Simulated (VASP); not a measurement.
Rb2H4Pd, 14 atoms in the cell. Symmetry: P4_2/mnm, No. 136, tetragonal system. Conventional cell: a = 5.821 Å, b = 5.821 Å, c = 8.486 Å, α = 90.00°, β = 90.00°, γ = 90.00°. Pd (site symmetry mmm) has 4 H at 1.67 Å as nearest neighbours. Around H (site symmetry m2m) lie 1 Pd at 1.67 Å. H (site symmetry 2mm) is surrounded by 1 Pd at 1.67 Å. Rb (site symmetry -4) has 8 H at 2.94 to 2.98 Å as nearest neighbours. 

```yaml
Program: VASP 6.6.1
Task: single point
Functional: PBE
Potentials_or_basis: VASP PAW PBE potentials, release 64 (Pd, H, Rb_sv)
Cutoff: 520 eV
k_mesh: 5 × 5 × 3
Occupations: fermi-dirac, width 0.1 eV
Spin: no spin polarisation
Dipole_correction: no
Further_INCAR_settings: ALGO = Fast; EDIFF = 1e-06; NBANDS = 45
```

Potentials or basis: VASP PAW PBE potentials, release 64 (Pd, H, Rb_sv).

Run with:

```console
$ cat potpaw_PBE.64/Pd/POTCAR potpaw_PBE.64/H/POTCAR potpaw_PBE.64/Rb_sv/POTCAR > POTCAR
$ mpirun -np 1 vasp_std > vasp.out
```

Hardware: 1 thread of Intel(R) Xeon(R) Platinum 8375C CPU @ 2.90GHz (Ice Lake) (shared host).

Estimate the wall time of this run.

Run time: 8.5 min on 1 thread of Intel(R) Xeon(R) Platinum 8375C CPU @ 2.90GHz (Ice Lake), on a shared host, peak memory 0.46 GiB. Counts: scf iterations 19, k points 12.
